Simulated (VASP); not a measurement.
A run of VASP 6.6.1 is set up as follows.

The input INCAR:

```
  ALGO = Normal
  DIPOL = 0.5 0.5 0.500
  EDIFF = 1E-6
  EFIELD = 0.1
  ENCUT = 520
  GGA = PE
  IDIPOL = 3
  ISIF = 2
  ISMEAR = -1
  LASPH = True
  LCHARG = False
  LDIPOL = True
  LREAL = False
  LVACPOTAV = True
  LVHAR = True
  LWAVE = False
  NELM = 100
  PREC = Accurate
  SIGMA = 0.05
```

KPOINTS

```
k-points
0
Gamma
  7 7 1
```

File POSCAR:

```
ZrGe2S
1.0
    3.6260000000      0.0000000000      0.0000000000
    0.0000000000      3.6260000000      0.0000000000
    0.0000000000      0.0000000000     23.0190000000
Ge Zr S
4 2 2
Direct
    0.0000000000      0.0000000000      0.3258178027
    0.5000000000      0.5000000000      0.3258178027
    0.0000000000      0.0000000000      0.6741821973
    0.5000000000      0.5000000000      0.6741821973
    0.0000000000      0.5000000000      0.4219663756
    0.5000000000      0.0000000000      0.5780336244
    0.5000000000      0.0000000000      0.4574995439
    0.0000000000      0.5000000000      0.5425004561
```

Potentials or basis: VASP PAW PBE potentials, release 64 (Ge_d, Zr_sv, S).

Run with:

```console
$ cat potpaw_PBE.64/Ge_d/POTCAR potpaw_PBE.64/Zr_sv/POTCAR potpaw_PBE.64/S/POTCAR > POTCAR
$ mpirun -np 1 vasp_std > vasp.out
```

Problem. Estimate the work function of the upper face.

Solution. 4.82 eV.

Problem. Predict the work function of the lower face.

Solution. 5.64 eV.

Problem. Estimate the largest force.

Solution. 1.436 eV/Å.

Forces in eV/Å, atoms in the order of the input:
```
Ge   0.000  0.000 -0.671
Ge   0.000  0.000 -0.671
Ge   0.000  0.000  0.670
Ge   0.000  0.000  0.670
Zr   0.000  0.000  1.436
Zr   0.000  0.000 -1.435
S    0.000  0.000  0.103
S    0.000  0.000 -0.102
```

Time and hardware: the VASP run behind this took 8.5 min on one MPI rank of Intel Xeon Platinum 8259CL (Skylake/Cascade Lake). The host was shared, so the time is rough.
